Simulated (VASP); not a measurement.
# TaTc (Pm-3m) in VASP: notebook

Aim: see how the results for TaTc move with the level of theory and the settings. Levels: PBEsol, BLYP+D3(BJ). Tasks: single point.

Everything below comes from runs of VASP 6.6.1. Logs are shortened: lines on timing, memory, paths and dates and some standing lists are left out, and cuts for length are marked.

## (1) The cell of the first run

Symmetry: Pm-3m, No. 221, cubic system. Conventional cell: a = 3.152 Å, b = 3.152 Å, c = 3.152 Å, α = 90.00°, β = 90.00°, γ = 90.00°. Within 3.6 Å of Ta (site symmetry m-3m) lie 8 Tc at 2.73 Å and 6 Ta at 3.15 Å. Tc (site symmetry m-3m) has 8 Ta at 2.73 Å and 6 Tc at 3.15 Å within 3.6 Å.

## (2) Single point, PBEsol

The input, INCAR:

```
SYSTEM = TaTc
PREC     = Accurate       ! precision mode
ENCUT    = 520            ! plane-wave cutoff, eV
EDIFF    = 1E-7           ! SCF threshold, eV
ISMEAR   = 0              ! smearing method
SIGMA    = 0.05           ! smearing width, eV
LREAL    = .FALSE.        ! projectors in reciprocal space
LASPH    = .TRUE.         ! aspherical terms in the spheres
NELM     = 60             ! most SCF steps
ALGO     = Normal         ! electronic algorithm
ISIF     = 2              ! what is computed and relaxed
LWAVE    = .FALSE.        ! write WAVECAR
LCHARG   = .FALSE.        ! write CHGCAR
GGA      = PS             ! functional
NBANDS   = 19             ! bands
```

The input, KPOINTS:

```
regular mesh
0
G
  9 9 9
  0 0 0
```

The input, POSCAR:

```
TaTc
1.0
    3.1516264704      0.0000000000      0.0000000000
    0.0000000000      3.1516264704      0.0000000000
    0.0000000000      0.0000000000      3.1516264704
Ta Tc
1 1
Direct
    0.0000000000      0.0000000000      0.0000000000
    0.5000000000      0.5000000000      0.5000000000
```

Potentials or basis: VASP PAW PBE potentials, release 64 (Ta_pv, Tc_pv).

On the command line:

```
cat potpaw_PBE.64/Ta_pv/POTCAR potpaw_PBE.64/Tc_pv/POTCAR > POTCAR
mpirun -np 1 vasp_std > vasp.out
```

OUTCAR:

```text
SYSTEM = TaTc
   PREC = Accurate
   ENCUT = 520
   EDIFF = 1E-7
   ISMEAR = 0
   LREAL = .FALSE.
   LASPH = .TRUE.
   NELM = 60
   ISIF = 2
   GGA = PS

 ion  position               nearest neighbor table
   1  0.000  0.000  0.000-   2 2.73   2 2.73   2 2.73   2 2.73   2 2.73   2 2.73   2 2.73   2 2.73

   2  0.500  0.500  0.500-   1 2.73   1 2.73   1 2.73   1 2.73   1 2.73   1 2.73   1 2.73   1 2.73

  LATTYP: Found a simple cubic cell.
 ALAT       =     3.1516264704

  Lattice vectors:

 A1 = (   3.1516264704,   0.0000000000,   0.0000000000)
 A2 = (   0.0000000000,   3.1516264704,   0.0000000000)
 A3 = (   0.0000000000,   0.0000000000,   3.1516264704)

Analysis of symmetry for initial positions (statically):
=====================================================================
 Subroutine PRICEL returns:
 Original cell was already a primitive cell.

 Routine SETGRP: Setting up the symmetry group for a
 simple cubic supercell.

 Subroutine GETGRP returns: Found 48 space group operations
 (whereof 48 operations were pure point group operations)
 out of a pool of 48 trial point group operations.

The static configuration has the point symmetry O_h .

Analysis of symmetry for dynamics (positions and initial velocities):
=====================================================================
 Subroutine PRICEL returns:
 Original cell was already a primitive cell.

 Routine SETGRP: Setting up the symmetry group for a
 simple cubic supercell.

 Subroutine GETGRP returns: Found 48 space group operations
 (whereof 48 operations were pure point group operations)
 out of a pool of 48 trial point group operations.

The dynamic configuration has the point symmetry O_h .

 Subroutine INISYM returns: Found 48 space group operations
 (whereof 48 operations are pure point group operations),
 and found     1 'primitive' translations

----------------------------------------------------------------------------------------

                                     Primitive cell

  volume of cell :      31.3043

  direct lattice vectors                    reciprocal lattice vectors
     3.151626470  0.000000000  0.000000000     0.317296485  0.000000000  0.000000000
     0.000000000  3.151626470  0.000000000     0.000000000  0.317296485  0.000000000
     0.000000000  0.000000000  3.151626470     0.000000000  0.000000000  0.317296485

  length of vectors
     3.151626470  3.151626470  3.151626470     0.317296485  0.317296485  0.317296485

  position of ions in fractional coordinates (direct lattice)
     0.000000000  0.000000000  0.000000000
[... 73 lines left out ...]
   LNONCOLLINEAR =      F non collinear calculations
   LSORBIT =      F    spin-orbit coupling
   LASPH  =      T    aspherical Exc in radial PAW
   ENCUT  =  520.0 eV  38.22 Ry    6.18 a.u.   5.86  5.86  5.86*2*pi/ulx,y,z
   NELM   =     60;   NELMIN=  2; NELMDL= -5     # of ELM steps
   EDIFF  = 0.1E-06   stopping-criterion for ELM
   LREAL  =      F    real-space projection
   EDIFFG = 0.1E-05   stopping-criterion for IOM
   NSW    =      0    number of steps for IOM
   IBRION =     -1    ionic relax: 0-MD 1-quasi-New 2-CG
   NFREE  =      0    steps in history (QN), initial steepest desc. (CG)
   ISIF   =      2    stress and relaxation
   ISYM   =      2    0-nonsym 1-usesym 2-fastsym
   POTIM  = 0.5000    time-step for ionic-motion
   TEBEG  =    0.0;   TEEND  =   0.0 temperature during run
   PSTRESS=    0.0 pullay stress
   NELECT =      24.0000    total number of electrons
   NUPDOWN=      -1.0000    fix difference up-down
   EMIN   =  10.00;   EMAX   =-10.00  energy-range for DOS
   EFERMI =   0.00;   METHOD = LEGACY
   ISMEAR =     0;   SIGMA  =   0.05  broadening in eV -4-tet -1-fermi 0-gaus
   EFERMI_NEDOS =   21; number of points for ismear=-14 and -15
   IALGO  =     38    algorithm
   IMIX   =      4    mixing-type and parameters
     AMIX     =   0.40;   BMIX     =  1.00
     AMIX_MAG =   1.60;   BMIX_MAG =  1.00
  volume/ion in A,a.u.               =      15.65       105.63
  Fermi-wavevector in a.u.,A,eV,Ry     =   1.498340  2.831453 30.545408  2.245024
  Thomas-Fermi vector in A             =   2.610112
   LORBIT       =      0    0 simple, 1 ext, 2 COOP (PROOUT), +10 PAW based schemes
   GGA     = PS    functional components
   LHFCALC =     F    Hartree Fock is set to
   AEXX    =    0.0000 exact exchange contribution
   IVDW    =     0    specifies the selected vdW correction
   LEPSILON=     F    determine dielectric tensor
   LRPA    =     F    only Hartree local field effects (RPA)
 non-spin polarized calculation
 Gauss-broadening in eV      SIGMA  =   0.05
  energy-cutoff  :      520.00
  volume of cell :       31.30
 maximum number of plane-waves:       861
 NGX is ok and might be reduce to    24
   NGX = 11   NGY = 11   NGZ = 11

 number of electron      23.9999996 magnetization

 Free energy of the ion-electron system (eV)
  ---------------------------------------------------
  ext. energy  EPLUGINS =         0.00000000
  ---------------------------------------------------
  free energy    TOTEN  =       -24.77345017 eV

  energy without entropy =      -24.77206505  energy(sigma->0) =      -24.77275761

 E-fermi :   9.4561     XC(G=0): -13.4526

 val. band max:        9.3889370383   @ k =   0.4444   0.0000   0.0000
 cond. band min:       9.4640021502   @ k =   0.4444   0.4444   0.1111
 fundamental gap:      0.0750651119
 Fermi energy:         9.4561317459

 k-point     1 :       0.0000    0.0000    0.0000
  band No.  band energies     occupation
      1     -29.2909      2.00000
      2     -29.2909      2.00000
      3     -29.2909      2.00000
      4     -24.8406      2.00000
      5     -24.8406      2.00000
      6     -24.8406      2.00000
[... 505 lines left out ...]
      6     -24.8831      2.00000
[... 11 lines left out ...]
     18      16.1198      0.00000
     19      20.3971      0.00000

 [... further k-points ...]
[... 5 lines left out ...]
  --------------------------------------------------------------------------------------
  -------------------------------------------------------------------------------------
  Total       -0.0040330     -0.0040330     -0.0040330      0.0000000      0.0000000      0.0000000
  in kB       -0.2064106     -0.2064106     -0.2064106      0.0000000      0.0000000      0.0000000
  external PRESSURE =      -0.2064106 kB  Pullay stress =       0.0000000 kB

 VOLUME and BASIS-vectors are now :
 -----------------------------------------------------------------------------
  energy-cutoff  :      520.00
  volume of cell :       31.30
      direct lattice vectors                 reciprocal lattice vectors
     3.151626470  0.000000000  0.000000000     0.317296485  0.000000000  0.000000000
     0.000000000  3.151626470  0.000000000     0.000000000  0.317296485  0.000000000
     0.000000000  0.000000000  3.151626470     0.000000000  0.000000000  0.317296485

 POSITION                                       TOTAL-FORCE (eV/Angst)
 -----------------------------------------------------------------------------------
      0.00000      0.00000      0.00000         0.000000      0.000000      0.000000
      1.57581      1.57581      1.57581         0.000000      0.000000      0.000000
 -----------------------------------------------------------------------------------
    total drift:                                0.000000      0.000000     -0.000000

  FREE ENERGIE OF THE ION-ELECTRON SYSTEM (eV)
  ---------------------------------------------------
  free  energy   TOTEN  =       -24.7734501736 eV

  energy  without entropy=      -24.7720650493  energy(sigma->0) =      -24.77275761
```

OSZICAR:

```text
N       E                     dE             d eps       ncg     rms          rms(c)
DAV:   1     0.245658040322E+03    0.24566E+03   -0.14315E+04  1330   0.132E+03
DAV:   2    -0.197106972659E+02   -0.26537E+03   -0.26065E+03  1503   0.389E+02
DAV:   3    -0.260689071959E+02   -0.63582E+01   -0.63072E+01  1513   0.649E+01
DAV:   4    -0.261137823338E+02   -0.44875E-01   -0.44865E-01  1476   0.581E+00
DAV:   5    -0.261142625457E+02   -0.48021E-03   -0.48021E-03  1465   0.578E-01    0.238E+01
DAV:   6    -0.250744003805E+02    0.10399E+01   -0.20801E+00  1439   0.122E+01    0.942E+00
DAV:   7    -0.249254558015E+02    0.14894E+00   -0.19006E+00  1426   0.762E+00    0.443E+00
DAV:   8    -0.247777833750E+02    0.14767E+00   -0.82286E-01  1387   0.555E+00    0.773E-01
DAV:   9    -0.247734995463E+02    0.42838E-02   -0.10462E-02  1476   0.826E-01    0.120E-01
DAV:  10    -0.247734536009E+02    0.45945E-04   -0.50017E-04  1590   0.180E-01    0.393E-02
DAV:  11    -0.247734510881E+02    0.25128E-05   -0.17990E-05  1525   0.281E-02    0.222E-02
DAV:  12    -0.247734499720E+02    0.11161E-05   -0.74776E-06  1466   0.186E-02    0.121E-03
DAV:  13    -0.247734501002E+02   -0.12825E-06   -0.11383E-07  1011   0.270E-03    0.679E-04
DAV:  14    -0.247734501736E+02   -0.73320E-07   -0.40593E-09   758   0.532E-04
   1 F= -.24773450E+02 E0= -.24772758E+02  d E =-.138512E-02
```

stdout:

```text
POSCAR found type information on POSCAR TaTc
 POSCAR found :  2 types and       2 ions
 scaLAPACK will be used
 -----------------------------------------------------------------------------
|                                                                             |
|                                                                             |
|     You enforced a specific xc type in the INCAR file but a different       |
|     I HOPE YOU KNOW WHAT YOU ARE DOING!                                     |
|                                                                             |
 -----------------------------------------------------------------------------

 LDA part: xc-table for (Slater+PW92), standard interpolation
 POSCAR, INCAR and KPOINTS ok, starting setup
 FFT: planning ... GRIDC
 FFT: planning ... GRID_SOFT
 FFT: planning ... GRID
 WAVECAR not read
 entering main loop
```

Wall time 36 s (1 thread of AMD EPYC 7R13, shared host); peak memory 0.12 GiB.

What came out:

```
Free energy            : -24.7735 eV
Pressure               : 0.0 GPa
Band gap on the k mesh : zero (band 12 reaches 10.16 eV, above the bottom of band 13 at 8.98 eV)
```

Caveat: the PAW data sets were made with another functional, which shifts forces and pressure a little; spin-orbit coupling is left out, which moves the levels of the heavy elements.

## (3) Single point, BLYP+D3(BJ)

The input, INCAR:

```
SYSTEM = TaTc
PREC = Accurate
ENCUT = 520
EDIFF = 1E-6
ISMEAR = 0
SIGMA = 0.05
LREAL = .FALSE.
LASPH = .TRUE.
NELM = 80
ALGO = Normal
ISIF = 2
LWAVE = .FALSE.
LCHARG = .FALSE.
GGA = B5
ALDAX = 1.0
AGGAX = 1.0
AGGAC = 1.0
ALDAC = 0.0
IVDW = 12
VDW_S6 = 1.0
VDW_S8 = 2.6996
VDW_A1 = 0.4298
VDW_A2 = 4.2359
NBANDS = 19
```

KPOINTS is that of step 2.

The input, POSCAR:

```
TaTc
1.0
    3.1530050093      0.0000000000      0.0000000000
    0.0000000000      3.1530050093      0.0000000000
    0.0000000000      0.0000000000      3.1530050093
Ta Tc
1 1
Direct
    0.0000000000      0.0000000000      0.0000000000
    0.5000000000      0.5000000000      0.5000000000
```

Potentials or basis: VASP PAW PBE potentials, release 64 (Ta_pv, Tc_pv).

On the command line:

```
cat potpaw_PBE.64/Ta_pv/POTCAR potpaw_PBE.64/Tc_pv/POTCAR > POTCAR
mpirun -np 1 vasp_std > vasp.out
```

It took 52 s on 1 thread of AMD EPYC 7R13, shared host; peak memory 0.13 GiB.

Results (log left out):

```yaml
Free_energy: -23.2888 eV
Pressure: 1.0 GPa
Band_gap_on_the_k_mesh: zero (band 12 reaches 11.02 eV, above the bottom of band 13 at 9.61 eV)
Dispersion_energy_per_atom: -1.609 eV
```

Levels at points of the mesh, in eV from the Fermi level:
```
           k point  band 10  band 11  band 12  band 13  band 14  band 15
(0.00, 0.00, 0.00)    -1.46    -1.46    -1.46     1.99     1.99     4.97
```

Caveat: the PAW data sets were made with another functional, which shifts forces and pressure a little; spin-orbit coupling is left out, which moves the levels of the heavy elements; pairwise dispersion overbinds metals, which lowers pressure and volume.
